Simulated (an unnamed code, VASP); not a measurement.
# AlH3: VASP beside the unnamed code

Wanted: the spread between two codes on one cell, functional and k mesh. The cell is taken from a series of runs on this material, whose earlier steps may have relaxed, scaled, displaced or heated it; both programs get it as it stands.

Method: plane waves, with VASP 6.6.1 beside it; PBE0, in unnamed-code development build.

**1. Starting point**

The structure is trigonal, space group R-3c (No. 167). Conventional cell: a = 4.449 Å, b = 4.449 Å, c = 11.804 Å, α = 90.00°, β = 90.00°, γ = 120.00°. Nearest to Al lie 6 H at 1.73 Å. Nearest to H lie 2 Al at 1.73 Å. Farther neighbours are not listed.

As a file:

```
Al H
1.0
     2.22465    1.28440    3.93457
    -2.22465    1.28440    3.93457
     0.00000   -2.56880    3.93457
Al H
2 6
Direct
  0.00000 0.00000 0.00000
  0.50000 0.50000 0.50000
  0.88863 0.25000 0.61137
  0.25000 0.61137 0.88863
  0.61137 0.88863 0.25000
  0.11137 0.75000 0.38863
  0.75000 0.38863 0.11137
  0.38863 0.11137 0.75000
```

**2. VASP: single point, PBE0**

A single point takes one fixed geometry, so differences don't come from the geometry; what else differs is listed under the comparison.

Lines of VASP's logs that name or quote its potential files are left out.

The run reads the wave functions of an earlier VASP run, which isn't shown here.

Input file INCAR:

```
SYSTEM = AlH3
PREC = Accurate
ENCUT = 400
EDIFF = 1E-06
NELM = 100
ISMEAR = 0
SIGMA = 0.01
LREAL = .FALSE.
ALGO = Normal
LHFCALC = .TRUE.
AEXX = 0.25
GGA = PE
LASPH = .TRUE.
NBANDS = 14
PRECFOCK = Fast
LORBIT = 11
LWAVE = .FALSE.
LCHARG = .FALSE.
KPAR = 4
ISIF = 2
```

Input file POSCAR:

```
AlH3
1.0
    2.2246500000      1.2844022764      3.9345666667
   -2.2246500000      1.2844022764      3.9345666667
    0.0000000000     -2.5688045527      3.9345666667
Al H
2 6
Direct
    0.0000000000      0.0000000000      0.0000000000
    0.5000000000      0.5000000000      0.5000000000
    0.8886283537      0.2500000000      0.6113716463
    0.2500000000      0.6113716463      0.8886283537
    0.6113716463      0.8886283537      0.2500000000
    0.1113716463      0.7500000000      0.3886283537
    0.7500000000      0.3886283537      0.1113716463
    0.3886283537      0.1113716463      0.7500000000
```

Input file KPOINTS:

```
Automatic mesh
0
Gamma
4 4 4
0 0 0
```

The projector-augmented-wave data sets are Al and H (PBE family, release 64).

Started as:

```console
> mpirun -np 4 vasp_std
```

Numbers of over 12 decimals in the logs are rounded to 6 here.

Output:

```text
[banner, memory and clock lines left out]
running    4 mpi-ranks, on    1 nodes
 distrk:  each k-point on    1 cores,    4 groups
 distr:  one band on    1 cores,    1 groups

 POSCAR found type information on POSCAR AlH
 POSCAR found :  2 types and       8 ions
 LDA part: xc-table for (Slater+PW92), standard interpolation
 found WAVECAR, reading the header
 POSCAR, INCAR and KPOINTS ok, starting setup
 FFT: planning ... GRIDC
 FFT: planning ... GRID_SOFT
 FFT: planning ... GRID
 reading WAVECAR
 the WAVECAR file was read successfully
 initial charge from wavefunction
 entering main loop
       N       E                     dE             d eps       ncg     rms          rms(c)
DAV:   1    -0.335357369769E+02   -0.33536E+02   -0.89235E-01   504   0.451E+00    0.116E+01
DAV:   2    -0.335438193206E+02   -0.80823E-02   -0.17015E-02   436   0.707E-01    0.778E+00
DAV:   3    -0.335427375782E+02    0.10817E-02   -0.80987E-04   432   0.172E-01    0.472E+00
DAV:   4    -0.335422915485E+02    0.44603E-03   -0.28356E-04   406   0.861E-02    0.281E+00
DAV:   5    -0.335421600408E+02    0.13151E-03   -0.11520E-04   418   0.533E-02    0.167E+00
DAV:   6    -0.335421219687E+02    0.38072E-04   -0.33421E-05   424   0.286E-02    0.989E-01
DAV:   7    -0.335421102749E+02    0.11694E-04   -0.83917E-06   418   0.143E-02    0.583E-01
DAV:   8    -0.335421065940E+02    0.36809E-05   -0.20728E-06   356   0.720E-03    0.343E-01
DAV:   9    -0.335421054975E+02    0.10965E-05   -0.59357E-07   182   0.416E-03    0.203E-01
DAV:  10    -0.335421052402E+02    0.25728E-06   -0.25027E-07   182   0.305E-03
   1 F= -.33542105E+02 E0= -.33542105E+02  d E =-.495535E-37
```

Parts of OUTCAR (step 2):

```text
ion  position               nearest neighbor table
   1  0.000  0.000  0.000-   4 1.73   7 1.73   6 1.73   3 1.73   5 1.73   8 1.73   2 3.24   2 3.24
                             2 3.24   2 3.24   2 3.24   2 3.24
   2  0.500  0.500  0.500-   3 1.73   6 1.73   4 1.73   7 1.73   5 1.73   8 1.73   1 3.24   1 3.24
                             1 3.24   1 3.24   1 3.24   1 3.24
   3  0.889  0.250  0.611-   2 1.73   1 1.73
   4  0.250  0.611  0.889-   1 1.73   2 1.73
   5  0.611  0.889  0.250-   1 1.73   2 1.73
   6  0.111  0.750  0.389-   2 1.73   1 1.73
   7  0.750  0.389  0.111-   1 1.73   2 1.73
   8  0.389  0.111  0.750-   1 1.73   2 1.73

  LATTYP: Found a trigonal (rhomboedric) cell.
 ALAT       =     4.6988904738
 COS(alpha) =     0.5517061931

 Subroutine GETGRP returns: Found 12 space group operations
 (whereof  6 operations were pure point group operations)

The static configuration has the point symmetry S_6 .
 The point group associated with its full space group is D_3d.

 Found     13 irreducible k-points:

   k-points           NKPTS =     13   k-points in BZ     NKDIM =     64   number of bands    NBANDS=     14

   dimension x,y,z NGX =    32 NGY =   32 NGZ =   32
   dimension x,y,z NGXF=    64 NGYF=   64 NGZF=   64

   ENCUT  =  400.0 eV  29.40 Ry    5.42 a.u.   7.66  7.66  7.66*2*pi/ulx,y,z

   NELECT =      12.0000    total number of electrons

 k-points in reciprocal lattice and weights: Automatic mesh
   0.00000000  0.00000000  0.00000000       0.016
   0.25000000  0.00000000  0.00000000       0.094
   0.50000000  0.00000000  0.00000000       0.047
   0.25000000  0.25000000  0.00000000       0.094
   0.50000000  0.25000000  0.00000000       0.188
  -0.25000000  0.25000000  0.00000000       0.094
   0.50000000  0.50000000  0.00000000       0.047
   0.25000000  0.25000000  0.25000000       0.031
   0.50000000  0.25000000  0.25000000       0.094
  -0.25000000  0.25000000  0.25000000       0.094
   0.50000000  0.50000000  0.25000000       0.094
  -0.25000000  0.50000000  0.25000000       0.094
   0.50000000  0.50000000  0.50000000       0.016

  exchange ACFDT corr.  =         0.00000000  see jH, gK, PRB 81, 115126

 average (electrostatic) potential at core
       1 -73.4159       2 -73.4159       3 -28.9113       4 -28.9113       5 -28.9113
       6 -28.9113       7 -28.9113       8 -28.9113

 E-fermi :  -0.1610

 k-point     1 :       0.0000    0.0000    0.0000
  band No.  band energies     occupation
    ...
      2      -2.7369      2.00000
      3      -2.0545      2.00000
      4      -2.0545      2.00000
      5      -0.3089      2.00000
      6      -0.3089      2.00000
      7       3.8998      0.00000
      8       7.6400      0.00000
      9       7.6400      0.00000
     10       7.6693      0.00000
     11       8.9314      0.00000
    ...

 k-point     2 :       0.2500    0.0000    0.0000
  band No.  band energies     occupation
    ...
      2      -4.1964      2.00000
      3      -2.4609      2.00000
      4      -2.1798      2.00000
      5      -1.0165      2.00000
      6      -0.6916      2.00000
      7       4.9436      0.00000
      8       6.7318      0.00000
      9       7.6059      0.00000
     10       8.1482      0.00000
     11       9.0916      0.00000
    ...

 k-point     3 :       0.5000    0.0000    0.0000
  band No.  band energies     occupation
    ...
      2      -7.1183      2.00000
      3      -2.0343      2.00000
      4      -2.0343      2.00000
      5      -1.6191      2.00000
      6      -1.6191      2.00000
      7       5.5898      0.00000
      8       5.5898      0.00000
      9       9.3819      0.00000
     10       9.3819      0.00000
     11      12.1436      0.00000
    ...

  Total       -1.4504214     -1.4504214     -1.0921887      0.0000000     -0.0000000      0.0000000
  in kB      -34.4503684    -34.4503684    -25.9416339      0.0000000     -0.0000000      0.0000000
  external PRESSURE =     -31.6141235 kB  Pullay stress =       0.0000000 kB

  energy-cutoff  :      400.00
  volume of cell :       67.45
      direct lattice vectors                 reciprocal lattice vectors
     2.224650000  1.284402276  3.934566667     0.224754456  0.129762046  0.084719198
    -2.224650000  1.284402276  3.934566667    -0.224754456  0.129762046  0.084719198
     0.000000000 -2.568804553  3.934566667     0.000000000 -0.259524091  0.084719198

 POSITION                                       TOTAL-FORCE (eV/Angst)
 -----------------------------------------------------------------------------------
      0.00000      0.00000      0.00000        -0.000000     -0.000000     -0.000000
      0.00000      0.00000      5.90185        -0.000000     -0.000000     -0.000000
      1.42072     -0.10804      6.88549        -0.053238     -0.092211     -0.000000
     -0.80393     -1.17636      6.88549        -0.053238      0.092211     -0.000000
     -0.61680      1.28440      6.88549         0.106476     -0.000000      0.000000
     -1.42072      0.10804      4.91821         0.053238      0.092211     -0.000000
      0.80393      1.17636      4.91821         0.053238     -0.092211     -0.000000
      0.61680     -1.28440      4.91821        -0.106476      0.000000     -0.000000
 -----------------------------------------------------------------------------------
    total drift:                                0.000000      0.000000      0.000000

  FREE ENERGIE OF THE ION-ELECTRON SYSTEM (eV)
  ---------------------------------------------------
  free  energy   TOTEN  =       -33.5421052402 eV

  energy  without entropy=      -33.5421052402  energy(sigma->0) =      -33.54210524

 total charge
# of ion       s       p       d       tot
------------------------------------------
    1        0.395   0.384   0.000   0.779
    2        0.395   0.384   0.000   0.779
    3        0.598   0.005   0.000   0.603
    4        0.598   0.005   0.000   0.603
    5        0.598   0.005   0.000   0.603
    6        0.598   0.005   0.000   0.603
    7        0.598   0.005   0.000   0.603
    8        0.598   0.005   0.000   0.603
--------------------------------------------------
tot          4.381   0.798   0.000   5.179

[... 3 further parts left out ...]
```

The run ends at a pressure of -3.16 GPa, with forces up to 0.11 eV/Å.

(Part 1 of 2 ends here.)

[Lines on the potential files, build, host, timing and source positions are cut from VASP's logs without a mark.]

[Logs are printed without paths, hosts, clocks, repeated set-up lines and the standing remarks that a program may print on its own settings, such as how far it seeks lower states.]

[Hosts, paths, dates, database ids (printed as entryN), source tags and the programs' standing remarks are cut or masked in the printed files.]

[VASP runs that did not converge can be left out without a line of their own.]
